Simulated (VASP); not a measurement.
# ZrCu2P2 (P-3m1) in VASP: single point with PBEsol

Aim: the single point of ZrCu2P2 with PBEsol.

Program: VASP 6.6.1. These are calculated values, not measurements. Logs are shortened: lines on timing, memory, paths and dates and some standing lists are left out, and cuts for length are marked.

## Step 1: The cell of the first run

The structure is trigonal, space group P-3m1 (No. 164). The conventional cell has a = 3.773 Å, b = 3.773 Å, c = 12.023 Å, α = 90.00°, β = 90.00°, γ = 120.00°. Zr (site symmetry 3m) has 6 P at 2.67 Å and 6 Cu at 3.08 Å within 3.5 Å. Within 2.9 Å of Cu (site symmetry 3m) lie 4 P at 2.22 to 2.27 Å and 3 Cu at 2.69 Å. Within 3.1 Å of Cu (site symmetry 3m) lie 4 P at 2.27 to 2.37 Å and 3 Cu at 2.78 Å and 3 Zr at 3.08 Å. P (site symmetry 3m) has 4 Cu at 2.22 to 2.27 Å and 3 Zr at 2.67 Å within 2.9 Å. P (site symmetry 3m) has 4 Cu at 2.27 to 2.37 Å and 3 Zr at 2.67 Å within 3.0 Å.

## Step 2: Single point, PBEsol (the distance across one plane changed)

Contents of INCAR:

```
SYSTEM = ZrCu2P2
PREC = Accurate
ENCUT = 520
EDIFF = 1E-7
ISMEAR = 0
SIGMA = 0.15
LREAL = .FALSE.
LASPH = .TRUE.
NELM = 60
ALGO = Normal
ISIF = 2
LWAVE = .FALSE.
LCHARG = .TRUE.
GGA = PS
LELF = .TRUE.
LVHAR = .TRUE.
NBANDS = 55
```

Contents of KPOINTS:

```
Automatic mesh
0
G
  14 14 4
  0 0 0
```

Contents of POSCAR:

```
ZrCu2P2
1.0
   -3.7727780569      0.0000000000      0.0000000000
   -1.8863890284     -3.2673216402      0.0000000000
    0.0000000000      0.0000000000     12.0230973129
Zr Cu P
2 4 4
Direct
    0.0000000000      0.0000000000      0.2531189966
    0.0000000000      0.0000000000      0.7593569899
    0.6666666667      0.6666666667      0.9407360438
    0.6666666667      0.6666666667      0.4344980505
    0.3333333333      0.3333333333      0.0717399427
    0.3333333333      0.3333333333      0.5779779360
    0.6666666667      0.6666666667      0.1250877279
    0.6666666667      0.6666666667      0.6313257211
    0.3333333333      0.3333333333      0.8873882586
    0.3333333333      0.3333333333      0.3811502654
```

Potentials or basis: VASP PAW PBE potentials, release 64 (Zr_sv, Cu, P).

Run with:

```
$ cat potpaw_PBE.64/Zr_sv/POTCAR potpaw_PBE.64/Cu/POTCAR potpaw_PBE.64/P/POTCAR > POTCAR
$ mpirun -np 1 vasp_std > vasp.out
```

OUTCAR:

```text
SYSTEM = ZrCu2P2
   PREC = Accurate
   ENCUT = 520
   EDIFF = 1E-7
   ISMEAR = 0
   LREAL = .FALSE.
   LASPH = .TRUE.
   NELM = 60
   ISIF = 2
   GGA = PS

 ion  position               nearest neighbor table
   1  0.000  0.000  0.253-   7 2.67   7 2.67   7 2.67  10 2.67  10 2.67  10 2.67   4 3.08   5 3.08
                             4 3.08   5 3.08   4 3.08   5 3.08
   2  0.000  0.000  0.759-   9 2.67   9 2.67   9 2.67   8 2.67   8 2.67   8 2.67   6 3.08   3 3.08
                             6 3.08   3 3.08   6 3.08   3 3.08
   3  0.667  0.667  0.941-   7 2.22   9 2.27   9 2.27   9 2.27   5 2.69   5 2.69   5 2.69   2 3.08
                             2 3.08   2 3.08
   4  0.667  0.667  0.434-  10 2.27  10 2.27  10 2.27   8 2.37   6 2.78   6 2.78   6 2.78   1 3.08
                             1 3.08   1 3.08
   5  0.333  0.333  0.072-   9 2.22   7 2.27   7 2.27   7 2.27   3 2.69   3 2.69   3 2.69   1 3.08
                             1 3.08   1 3.08
   6  0.333  0.333  0.578-   8 2.27   8 2.27   8 2.27  10 2.37   4 2.78   4 2.78   4 2.78   2 3.08
                             2 3.08   2 3.08
   7  0.667  0.667  0.125-   3 2.22   5 2.27   5 2.27   5 2.27   1 2.67   1 2.67   1 2.67
   8  0.667  0.667  0.631-   6 2.27   6 2.27   6 2.27   4 2.37   2 2.67   2 2.67   2 2.67
   9  0.333  0.333  0.887-   5 2.22   3 2.27   3 2.27   3 2.27   2 2.67   2 2.67   2 2.67
  10  0.333  0.333  0.381-   4 2.27   4 2.27   4 2.27   6 2.37   1 2.67   1 2.67   1 2.67

  LATTYP: Found a hexagonal cell.
 ALAT       =     3.7727780569
 C/A-ratio  =     3.1868021737

  Lattice vectors:

 A1 = (   1.8863890284,   3.2673216402,   0.0000000000)
 A2 = (  -3.7727780569,   0.0000000000,   0.0000000000)
 A3 = (   0.0000000000,   0.0000000000,  12.0230973129)

Analysis of symmetry for initial positions (statically):
=====================================================================
 Subroutine PRICEL returns:
 Original cell was already a primitive cell.

 Routine SETGRP: Setting up the symmetry group for a
 hexagonal supercell.

 Subroutine GETGRP returns: Found 12 space group operations
 (whereof  6 operations were pure point group operations)
 out of a pool of 24 trial point group operations.

The static configuration has the point symmetry C_3v.
 The point group associated with its full space group is D_3d.

Analysis of symmetry for dynamics (positions and initial velocities):
=====================================================================
 Subroutine PRICEL returns:
 Original cell was already a primitive cell.

 Routine SETGRP: Setting up the symmetry group for a
 hexagonal supercell.

 Subroutine GETGRP returns: Found 12 space group operations
 (whereof  6 operations were pure point group operations)
 out of a pool of 24 trial point group operations.

The dynamic configuration has the point symmetry C_3v.
 The point group associated with its full space group is D_3d.

 Subroutine INISYM returns: Found 12 space group operations
 (whereof  6 operations are pure point group operations),
[... 131 lines left out ...]
     AMIX     =   0.40;   BMIX     =  1.00
     AMIX_MAG =   1.60;   BMIX_MAG =  1.00
  volume/ion in A,a.u.               =      14.82       100.02
  Fermi-wavevector in a.u.,A,eV,Ry     =   1.375981  2.600228 25.760247  1.893325
  Thomas-Fermi vector in A             =   2.501268
   LORBIT       =      0    0 simple, 1 ext, 2 COOP (PROOUT), +10 PAW based schemes
   GGA     = PS    functional components
   LHFCALC =     F    Hartree Fock is set to
   AEXX    =    0.0000 exact exchange contribution
   IVDW    =     0    specifies the selected vdW correction
   LEPSILON=     F    determine dielectric tensor
   LRPA    =     F    only Hartree local field effects (RPA)
 non-spin polarized calculation
 Gauss-broadening in eV      SIGMA  =   0.15
  energy-cutoff  :      520.00
  volume of cell :      148.21
 maximum number of plane-waves:      4020
   NGX = 13   NGY = 13   NGZ = 45

 number of electron      87.9999987 magnetization

 Free energy of the ion-electron system (eV)
  ---------------------------------------------------
  ext. energy  EPLUGINS =         0.00000000
  ---------------------------------------------------
  free energy    TOTEN  =       -65.58977643 eV

  energy without entropy =      -65.57579868  energy(sigma->0) =      -65.58278755

 E-fermi :   9.2966     XC(G=0): -11.8131

 val. band max:        9.2906590670   @ k =   0.0000   0.0000   0.2500
 cond. band min:       9.3338765654   @ k =   0.3571  -0.0000   0.5000
 fundamental gap:      0.0432174984
 Fermi energy:         9.2965654245

 k-point     1 :       0.0000    0.0000    0.0000
  band No.  band energies     occupation
      1     -40.1341      2.00000
      2     -40.1341      2.00000
      3     -18.2897      2.00000
      4     -18.2885      2.00000
      5     -18.1544      2.00000
      6     -18.1544      2.00000
[... 1381 lines left out ...]
     54      13.1429      0.00000
     55      13.6081      0.00000

 [... further k-points ...]

------------------------ aborting loop because EDIFF is reached ----------------------------------------

  FORCE on cell =-STRESS in cart. coord.  units (eV):
  Direction    XX          YY          ZZ          XY          YZ          ZX
  --------------------------------------------------------------------------------------
  -------------------------------------------------------------------------------------
  Total        0.9725014      0.9725014      5.0020346     -0.0000000     -0.0000000      0.0000000
  in kB       10.5131124     10.5131124     54.0739084     -0.0000000     -0.0000000      0.0000000
  external PRESSURE =      25.0333777 kB  Pullay stress =       0.0000000 kB

 VOLUME and BASIS-vectors are now :
 -----------------------------------------------------------------------------
  energy-cutoff  :      520.00
  volume of cell :      148.21
      direct lattice vectors                 reciprocal lattice vectors
    -3.772778057  0.000000000  0.000000000    -0.265056673  0.153030542  0.000000000
    -1.886389028 -3.267321640  0.000000000     0.000000000 -0.306061083  0.000000000
     0.000000000  0.000000000 12.023097313     0.000000000  0.000000000  0.083173243

 POSITION                                       TOTAL-FORCE (eV/Angst)
 -----------------------------------------------------------------------------------
      0.00000      0.00000      3.04327         0.000000     -0.000000      0.119843
      0.00000      0.00000      9.12982         0.000000     -0.000000     -0.119843
     -3.77278     -2.17821     11.31056        -0.000000     -0.000000     -0.771836
     -3.77278     -2.17821      5.22401        -0.000000      0.000000      0.010345
     -1.88639     -1.08911      0.86254         0.000000      0.000000      0.771836
     -1.88639     -1.08911      6.94908         0.000000      0.000000     -0.010345
     -3.77278     -2.17821      1.50394         0.000000     -0.000000      0.997529
     -3.77278     -2.17821      7.59049         0.000000     -0.000000      0.027950
     -1.88639     -1.08911     10.66916        -0.000000     -0.000000     -0.997529
     -1.88639     -1.08911      4.58261         0.000000     -0.000000     -0.027950
 -----------------------------------------------------------------------------------
    total drift:                               -0.000001     -0.000000      0.000310

  FREE ENERGIE OF THE ION-ELECTRON SYSTEM (eV)
  ---------------------------------------------------
  free  energy   TOTEN  =       -65.5897764263 eV

  energy  without entropy=      -65.5757986800  energy(sigma->0) =      -65.58278755
```

OSZICAR:

```text
N       E                     dE             d eps       ncg     rms          rms(c)
DAV:   1     0.101959996334E+04    0.10196E+04   -0.38189E+04  9696   0.206E+03
DAV:   2     0.888425403011E+02   -0.93076E+03   -0.89675E+03 10058   0.515E+02
DAV:   3    -0.582532835792E+02   -0.14710E+03   -0.14009E+03 11983   0.221E+02
[... 12 lines left out ...]
DAV:  16    -0.655897776850E+02   -0.74102E-05   -0.64624E-05 13480   0.423E-02    0.242E-02
DAV:  17    -0.655897764672E+02    0.12177E-05   -0.13255E-05 14064   0.640E-02    0.424E-03
DAV:  18    -0.655897765404E+02   -0.73160E-07   -0.21080E-06 15600   0.109E-02    0.687E-03
DAV:  19    -0.655897763180E+02    0.22238E-06   -0.26538E-07  8088   0.105E-02    0.367E-03
DAV:  20    -0.655897764357E+02   -0.11763E-06   -0.10032E-06 12976   0.157E-02    0.127E-03
DAV:  21    -0.655897764263E+02    0.94005E-08   -0.99945E-08  6667   0.636E-03
   1 F= -.65589776E+02 E0= -.65582788E+02  d E =-.139777E-01
```

stdout:

```text
POSCAR found type information on POSCAR ZrCuP
 POSCAR found :  3 types and      10 ions
 scaLAPACK will be used
 -----------------------------------------------------------------------------
|                                                                             |
|                                                                             |
|     You enforced a specific xc type in the INCAR file but a different       |
|     I HOPE YOU KNOW WHAT YOU ARE DOING!                                     |
|                                                                             |
 -----------------------------------------------------------------------------

 LDA part: xc-table for (Slater+PW92), standard interpolation
 POSCAR, INCAR and KPOINTS ok, starting setup
 FFT: planning ... GRIDC
 FFT: planning ... GRID_SOFT
 FFT: planning ... GRID
 WAVECAR not read
 entering main loop
```

Wall time 19 min (1 thread of Intel Xeon 8259CL, shared host); peak memory 0.62 GiB.

What came out:

* Free energy: -65.5898 eV
* Pressure: 2.5 GPa
* Largest force: 0.998 eV/Å
* Band gap on the k mesh: zero (bands 44 and 45 overlap by 0.70 eV)

Forces in eV/Å, atoms in the order of the input:
```
Zr   0.000  0.000  0.120
Zr   0.000  0.000 -0.120
Cu   0.000  0.000 -0.772
Cu   0.000  0.000  0.010
Cu   0.000  0.000  0.772
Cu   0.000  0.000 -0.010
P    0.000  0.000  0.998
P    0.000  0.000  0.028
P    0.000  0.000 -0.998
P    0.000  0.000 -0.028
```

Stress tensor (GPa, compression positive):
```
1.05 0.00 0.00
0.00 1.05 0.00
0.00 0.00 5.41
```

Caveat: the cell differs from its parent crystal (the distance across one plane changed); the PAW data sets were made with another functional, which shifts forces and pressure a little.

The gap in the log of VASP goes by the Fermi energy; the results here count the filled bands.